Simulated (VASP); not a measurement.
# Zn2CuNi (P4/mmm) in VASP: a series of runs

The runs below take Zn2CuNi through single point, with PBEsol.

Everything below comes from runs of VASP 6.6.1. Logs are shortened: lines on timing, memory, paths and dates and some standing lists are left out, and cuts for length are marked.

## 1. The cell of the first run

It takes space group P4/mmm (No. 123, tetragonal). The conventional cell has a = 2.756 Å, b = 2.756 Å, c = 6.348 Å, α = 90.00°, β = 90.00°, γ = 90.00°. Zn (site symmetry 4mm) has 4 Ni at 2.48 Å and 4 Cu at 2.55 Å and 6 Zn at 2.76 to 3.28 Å within 3.3 Å. Cu (site symmetry 4/mmm) has 8 Zn at 2.55 Å and 4 Cu at 2.76 Å and 2 Ni at 3.17 Å within 3.4 Å. Ni (site symmetry 4/mmm) has 8 Zn at 2.48 Å and 4 Ni at 2.76 Å and 2 Cu at 3.17 Å within 3.3 Å.

## 2. Single point, PBEsol, collinear spin, zero start

INCAR

```
SYSTEM = Zn2CuNi
PREC = Accurate ; ENCUT = 520
EDIFF = 1E-6 ; ISMEAR = 1
SIGMA = 0.1 ; LREAL = .False.
LASPH = .True. ; NELM = 150
ALGO = Normal ; ISIF = 2
LWAVE = .False. ; LCHARG = .False.
ISPIN = 2 ; MAGMOM = 0 0 0 0
LORBIT = 11 ; NUPDOWN = 0.0
LMAXMIX = 4 ; GGA = PS
NBANDS = 34
```

KPOINTS

```
Automatic mesh
0
Gamma
  8 8 4
  0 0 0
```

POSCAR

```
Zn2CuNi
1.0
    2.7558760000      0.0000000000      0.0000000000
    0.0000000000      2.7558760000      0.0000000000
    0.0000000000      0.0000000000      6.3476230000
Zn Cu Ni
2 1 1
Direct
    0.5000000000      0.5000000000      0.2586430000
    0.5000000000      0.5000000000      0.7413570000
    0.0000000000      0.0000000000      0.0000000000
    0.0000000000      0.0000000000      0.5000000000
```

Potentials or basis: VASP PAW PBE potentials, release 64 (Zn, Cu, Ni).

Started as:

```bash
$ cat potpaw_PBE.64/Zn/POTCAR potpaw_PBE.64/Cu/POTCAR potpaw_PBE.64/Ni/POTCAR > POTCAR
$ mpirun -np 1 vasp_std > vasp.out
```

OUTCAR:

```text
SYSTEM = Zn2CuNi
   PREC = Accurate
   ENCUT = 520
   EDIFF = 1E-6
   ISMEAR = 1
   LREAL = .False.
   LASPH = .True.
   NELM = 150
   ISIF = 2
   ISPIN = 2
   LORBIT = 11
   NUPDOWN = 0.0
   GGA = PS

 ion  position               nearest neighbor table
   1  0.500  0.500  0.259-   4 2.48   4 2.48   4 2.48   4 2.48   3 2.55   3 2.55   3 2.55   3 2.55

   2  0.500  0.500  0.741-   4 2.48   4 2.48   4 2.48   4 2.48   3 2.55   3 2.55   3 2.55   3 2.55

   3  0.000  0.000  0.000-   1 2.55   2 2.55   1 2.55   2 2.55   1 2.55   2 2.55   1 2.55   2 2.55

   4  0.000  0.000  0.500-   1 2.48   2 2.48   1 2.48   2 2.48   1 2.48   2 2.48   1 2.48   2 2.48

  LATTYP: Found a simple tetragonal cell.
 ALAT       =     2.7558760000
 C/A-ratio  =     2.3033050108

  Lattice vectors:

 A1 = (   2.7558760000,   0.0000000000,   0.0000000000)
 A2 = (   0.0000000000,   2.7558760000,   0.0000000000)
 A3 = (   0.0000000000,   0.0000000000,   6.3476230000)

Analysis of symmetry for initial positions (statically):
=====================================================================
 Subroutine PRICEL returns:
 Original cell was already a primitive cell.

 Routine SETGRP: Setting up the symmetry group for a
 simple tetragonal supercell.

 Subroutine GETGRP returns: Found 16 space group operations
 (whereof 16 operations were pure point group operations)
 out of a pool of 16 trial point group operations.

The static configuration has the point symmetry D_4h.

Analysis of symmetry for dynamics (positions and initial velocities):
=====================================================================
 Subroutine PRICEL returns:
 Original cell was already a primitive cell.

 Routine SETGRP: Setting up the symmetry group for a
 simple tetragonal supercell.

 Subroutine GETGRP returns: Found 16 space group operations
 (whereof 16 operations were pure point group operations)
 out of a pool of 16 trial point group operations.

The dynamic configuration has the point symmetry D_4h.

Analysis of structural, dynamic, and magnetic symmetry:
=====================================================================
 Subroutine PRICEL returns:
 Original cell was already a primitive cell.

 Routine SETGRP: Setting up the symmetry group for a
 simple tetragonal supercell.

 Subroutine GETGRP returns: Found 16 space group operations
 (whereof 16 operations were pure point group operations)
 out of a pool of 16 trial point group operations.

The overall configuration has the point symmetry D_4h.

 Subroutine INISYM returns: Found 16 space group operations
 (whereof 16 operations are pure point group operations),
 and found     1 'primitive' translations

----------------------------------------------------------------------------------------

                                     Primitive cell

  volume of cell :      48.2093

  direct lattice vectors                    reciprocal lattice vectors
     2.755876000  0.000000000  0.000000000     0.362861029  0.000000000  0.000000000
     0.000000000  2.755876000  0.000000000     0.000000000  0.362861029  0.000000000
     0.000000000  0.000000000  6.347623000     0.000000000  0.000000000  0.157539287

  length of vectors
     2.755876000  2.755876000  6.347623000     0.362861029  0.362861029  0.157539287

  position of ions in fractional coordinates (direct lattice)
     0.500000000  0.500000000  0.258643000
     0.500000000  0.500000000  0.741357000
     0.000000000  0.000000000  0.000000000
     0.000000000  0.000000000  0.500000000

  ion indices of the primitive-cell ions
   primitive index   ion index
                 1           1
                 2           2
                 3           3
                 4           4

----------------------------------------------------------------------------------------

 KPOINTS: Automatic mesh

Automatic generation of k-mesh.
 Grid dimensions read from file:
 generate k-points for:    8    8    4

 Generating k-lattice:

  Cartesian coordinates                     Fractional coordinates (reciprocal lattice)
     0.045357629  0.000000000  0.000000000     0.125000000  0.000000000  0.000000000
     0.000000000  0.045357629  0.000000000     0.000000000  0.125000000  0.000000000
     0.000000000  0.000000000  0.039384822     0.000000000  0.000000000  0.250000000

  Length of vectors
     0.045357629  0.045357629  0.039384822

  Shift w.r.t. Gamma in fractional coordinates (k-lattice)
     0.000000000  0.000000000  0.000000000

 Subroutine IBZKPT returns following result:
 ===========================================

 Found     45 irreducible k-points:

 Following reciprocal coordinates:
            Coordinates               Weight
  0.000000  0.000000  0.000000      1.000000
  0.125000  0.000000  0.000000      4.000000
  0.250000  0.000000  0.000000      4.000000
  0.375000  0.000000  0.000000      4.000000
  0.500000  0.000000  0.000000      2.000000
  0.125000  0.125000  0.000000      4.000000
[... 16 lines left out ...]
  0.375000  0.125000  0.250000     16.000000
  0.500000  0.125000  0.250000      8.000000
 [... further k-points ...]
   k-points           NKPTS =     45   k-points in BZ     NKDIM =     45   number of bands    NBANDS=     34
   number of dos      NEDOS =    301   number of ions     NIONS =      4
   total plane-waves  NPLWV =  19200
   dimension x,y,z NGX =    20 NGY =   20 NGZ =   48
   dimension x,y,z NGXF=    40 NGYF=   40 NGZF=   96
   ions per type =               2   1   1
   NGX,Y,Z   is equivalent  to a cutoff of  12.06, 12.06, 12.57 a.u.
   NGXF,Y,Z  is equivalent  to a cutoff of  24.13, 24.13, 25.14 a.u.
 SYSTEM =  Zn2CuNi
   PREC   = accura    normal or accurate (medium, high low for compatibility)
   ISTART =      0    job   : 0-new  1-cont  2-samecut
   ICHARG =      2    charge: 1-file 2-atom 10-const
   ISPIN  =      2    spin polarized calculation?
   LNONCOLLINEAR =      F non collinear calculations
   LSORBIT =      F    spin-orbit coupling
   LASPH  =      T    aspherical Exc in radial PAW
   ENCUT  =  520.0 eV  38.22 Ry    6.18 a.u.   5.12  5.12 11.80*2*pi/ulx,y,z
   NELM   =    150;   NELMIN=  2; NELMDL= -5     # of ELM steps
   EDIFF  = 0.1E-05   stopping-criterion for ELM
   LREAL  =      F    real-space projection
   EDIFFG = 0.1E-04   stopping-criterion for IOM
   NSW    =      0    number of steps for IOM
   IBRION =     -1    ionic relax: 0-MD 1-quasi-New 2-CG
   NFREE  =      0    steps in history (QN), initial steepest desc. (CG)
   ISIF   =      2    stress and relaxation
   ISYM   =      2    0-nonsym 1-usesym 2-fastsym
   POTIM  = 0.5000    time-step for ionic-motion
   TEBEG  =    0.0;   TEEND  =   0.0 temperature during run
   PSTRESS=    0.0 pullay stress
   NELECT =      45.0000    total number of electrons
   NUPDOWN=       0.0000    fix difference up-down
   EMIN   =  10.00;   EMAX   =-10.00  energy-range for DOS
   EFERMI =   0.00;   METHOD = LEGACY
   ISMEAR =     1;   SIGMA  =   0.10  broadening in eV -4-tet -1-fermi 0-gaus
   EFERMI_NEDOS =   21; number of points for ismear=-14 and -15
   IALGO  =     38    algorithm
   IMIX   =      4    mixing-type and parameters
     AMIX     =   0.40;   BMIX     =  1.00
     AMIX_MAG =   1.60;   BMIX_MAG =  1.00
  volume/ion in A,a.u.               =      12.05        81.33
  Fermi-wavevector in a.u.,A,eV,Ry     =   1.599934  3.023438 34.828059  2.559790
  Thomas-Fermi vector in A             =   2.697149
   LORBIT       =     11    0 simple, 1 ext, 2 COOP (PROOUT), +10 PAW based schemes
   GGA     = PS    functional components
   LHFCALC =     F    Hartree Fock is set to
   AEXX    =    0.0000 exact exchange contribution
   IVDW    =     0    specifies the selected vdW correction
   LEPSILON=     F    determine dielectric tensor
   LRPA    =     F    only Hartree local field effects (RPA)
 spin polarized calculation
 Methfessel and Paxton  Order N= 1 SIGMA  =   0.10
  energy-cutoff  :      520.00
  volume of cell :       48.21
 maximum number of plane-waves:      1318
   NGX = 11   NGY = 11   NGZ = 23

 number of electron      44.9999949 magnetization       0.0000000

 number of electron      44.9999949 magnetization      -0.0000000

 Free energy of the ion-electron system (eV)
  ---------------------------------------------------
  ext. energy  EPLUGINS =         0.00000000
  ---------------------------------------------------
  free energy    TOTEN  =       -14.32491225 eV

  energy without entropy =      -14.32263681  energy(sigma->0) =      -14.32415377

 E-fermi :   5.9521     XC(G=0): -12.8916

 val. band max:        5.9350710502   @ k =   0.5000   0.0000   0.5000
 cond. band min:       5.9540917017   @ k =   0.3750   0.1250   0.2500
 fundamental gap:      0.0190206515
 Fermi energy:         5.9520565222

 spin component 1

 k-point     1 :       0.0000    0.0000    0.0000
  band No.  band energies     occupation
      1      -4.5421      1.00000
      2      -2.2209      1.00000
      3      -1.9271      1.00000
      4      -1.8701      1.00000
      5      -1.7606      1.00000
      6      -1.1426      1.00000
[... 26 lines left out ...]
     33      20.7874      0.00000
     34      21.2242      0.00000

 k-point     2 :       0.1250    0.0000    0.0000
  band No.  band energies     occupation
      1      -4.2184      1.00000
      2      -2.0589      1.00000
      3      -1.8681      1.00000
      4      -1.8009      1.00000
      5      -1.6894      1.00000
      6      -1.4376      1.00000
[... 26 lines left out ...]
     33      21.7806      0.00000
     34      23.2255      0.00000
[... 775 lines left out ...]
     33      21.0516      0.00000
     34      22.0370      0.00000

 k-point    24 :       0.5000    0.1250    0.2500
  band No.  band energies     occupation
      1      -1.9590      1.00000
      2      -1.6670      1.00000
      3      -1.6459      1.00000
      4      -1.6140      1.00000
      5      -1.4491      1.00000
      6      -1.3960      1.00000
[... 26 lines left out ...]
     33      21.0658      0.00000
     34      22.1153      0.00000

 [... further k-points ...]

 spin component 2

 k-point     1 :       0.0000    0.0000    0.0000
  band No.  band energies     occupation
      1      -4.5421      1.00000
      2      -2.2209      1.00000
      3      -1.9271      1.00000
      4      -1.8701      1.00000
      5      -1.7606      1.00000
      6      -1.1426      1.00000
[... 26 lines left out ...]
     33      20.7874      0.00000
     34      21.2242      0.00000

 k-point     2 :       0.1250    0.0000    0.0000
  band No.  band energies     occupation
      1      -4.2184      1.00000
      2      -2.0589      1.00000
      3      -1.8681      1.00000
      4      -1.8009      1.00000
      5      -1.6894      1.00000
      6      -1.4376      1.00000
[... 26 lines left out ...]
     33      21.7806      0.00000
     34      23.2256      0.00000
[... 775 lines left out ...]
     33      21.0516      0.00000
     34      22.0370      0.00000

 k-point    24 :       0.5000    0.1250    0.2500
  band No.  band energies     occupation
      1      -1.9590      1.00000
      2      -1.6670      1.00000
      3      -1.6459      1.00000
      4      -1.6140      1.00000
      5      -1.4491      1.00000
      6      -1.3960      1.00000
[... 26 lines left out ...]
     33      21.0658      0.00000
     34      22.1238      0.00000

 [... further k-points ...]

------------------------ aborting loop because EDIFF is reached ----------------------------------------

  FORCE on cell =-STRESS in cart. coord.  units (eV):
  Direction    XX          YY          ZZ          XY          YZ          ZX
  --------------------------------------------------------------------------------------
  -------------------------------------------------------------------------------------
  Total       -0.4543097     -0.4543097     -0.2641868      0.0000000      0.0000000     -0.0000000
  in kB      -15.0984426    -15.0984426     -8.7799324      0.0000000      0.0000000     -0.0000000
  external PRESSURE =     -12.9922725 kB  Pullay stress =       0.0000000 kB

 VOLUME and BASIS-vectors are now :
 -----------------------------------------------------------------------------
  energy-cutoff  :      520.00
  volume of cell :       48.21
      direct lattice vectors                 reciprocal lattice vectors
     2.755876000  0.000000000  0.000000000     0.362861029  0.000000000  0.000000000
     0.000000000  2.755876000  0.000000000     0.000000000  0.362861029  0.000000000
     0.000000000  0.000000000  6.347623000     0.000000000  0.000000000  0.157539287

 POSITION                                       TOTAL-FORCE (eV/Angst)
 -----------------------------------------------------------------------------------
      1.37794      1.37794      1.64177         0.000000      0.000000      0.027175
      1.37794      1.37794      4.70585        -0.000000      0.000000     -0.027175
      0.00000      0.00000      0.00000         0.000000      0.000000     -0.000000
      0.00000      0.00000      3.17381         0.000000      0.000000     -0.000000
 -----------------------------------------------------------------------------------
    total drift:                               -0.000000     -0.000000      0.000000

  FREE ENERGIE OF THE ION-ELECTRON SYSTEM (eV)
  ---------------------------------------------------
  free  energy   TOTEN  =       -14.3249122531 eV

  energy  without entropy=      -14.3226368099  energy(sigma->0) =      -14.32415377

 total charge

# of ion       s       p       d       tot
------------------------------------------
    1        0.603   0.567   9.746  10.916
    2        0.603   0.567   9.746  10.916
    3        0.437   0.396   9.174  10.008
    4        0.444   0.455   8.442   9.342
--------------------------------------------------
tot          2.088   1.986  37.107  41.181

 magnetization (x)

# of ion       s       p       d       tot
------------------------------------------
    1        0.000  -0.000  -0.000  -0.000
    2        0.000  -0.000  -0.000  -0.000
    3       -0.000   0.000  -0.000  -0.000
    4       -0.000  -0.000   0.000  -0.000
--------------------------------------------------
tot         -0.000  -0.000  -0.000  -0.000
```

It took 3.3 min on 1 thread of Intel Xeon 8259CL, shared host; peak memory 0.25 GiB.

Results:

| Property | Result |
| --- | --- |
| Free energy | -14.3249 eV |
| Pressure | -1.3 GPa |
| Largest force | 0.027 eV/Å |
| Net moment | 0.00 μB per cell |
| Valence electrons inside the program's atomic spheres | Zn 10.92; Cu 10.01; Ni 9.34 |

Forces on the atoms (eV/Å):
```
Zn   0.000  0.000  0.027
Zn   0.000  0.000 -0.027
Cu   0.000  0.000  0.000
Ni   0.000  0.000  0.000
```

Caveat: the PAW data sets were made with another functional, which shifts forces and pressure a little; the total moment is fixed, so each spin has its own Fermi level.

## 3. Single point, PBEsol, collinear spin, ferromagnetic start

INCAR

```
PREC     = Accurate       # precision mode
ENCUT    = 520            # plane-wave cutoff, eV
EDIFF    = 1E-6           # SCF threshold, eV
ISMEAR   = 1              # smearing method
SIGMA    = 0.1            # smearing width, eV
LREAL    = F              # projectors in reciprocal space
LASPH    = T              # aspherical terms in the spheres
NELM     = 150            # most SCF steps
ALGO     = Normal         # electronic algorithm
ISIF     = 2              # what is computed and relaxed
LWAVE    = F              # write WAVECAR
LCHARG   = F              # write CHGCAR
ISPIN    = 2              # spin polarisation
MAGMOM   = 0.01 0.01 0.04 0.2 # initial moments
LORBIT   = 11             # projections on sites
NUPDOWN  = 0.3            # fixed moment
LMAXMIX  = 4              # l up to which the mixer works
GGA      = PS             # functional
NBANDS   = 34             # bands
```

KPOINTS

```
Automatic mesh
0
Gamma
  8 8 4
```

POSCAR is that of step 2.

Potentials or basis: VASP PAW PBE potentials, release 64 (Zn, Cu, Ni).

Started as:

```bash
$ cat potpaw_PBE.64/Zn/POTCAR potpaw_PBE.64/Cu/POTCAR potpaw_PBE.64/Ni/POTCAR > POTCAR
$ mpirun -np 1 vasp_std > vasp.out
```

Wall time 3.5 min (1 thread of Intel Xeon 8259CL, shared host); peak memory 0.25 GiB.

It converged, with:

| Item | Value |
| --- | --- |
| Free energy | -14.3100 eV |
| Pressure | -1.2 GPa |
| Largest force | 0.012 eV/Å |
| Net moment | 0.30 μB per cell |
| Site moments | Zn +0.02; Cu +0.04; Ni +0.19 μB |
| Valence electrons inside the program's atomic spheres | Zn 10.92; Cu 10.01; Ni 9.34 |

Forces on the atoms (eV/Å):
```
Zn   0.000  0.000  0.012
Zn   0.000  0.000 -0.012
Cu   0.000  0.000  0.000
Ni   0.000  0.000  0.000
```

Stress tensor (GPa, compression positive):
```
-1.65  0.00  0.00
 0.00 -1.65  0.00
 0.00  0.00 -0.19
```

Caveat: the PAW data sets were made with another functional, which shifts forces and pressure a little; the total moment is fixed, so each spin has its own Fermi level and the state may be an excited one.

(Continued in part 2 of 2.)
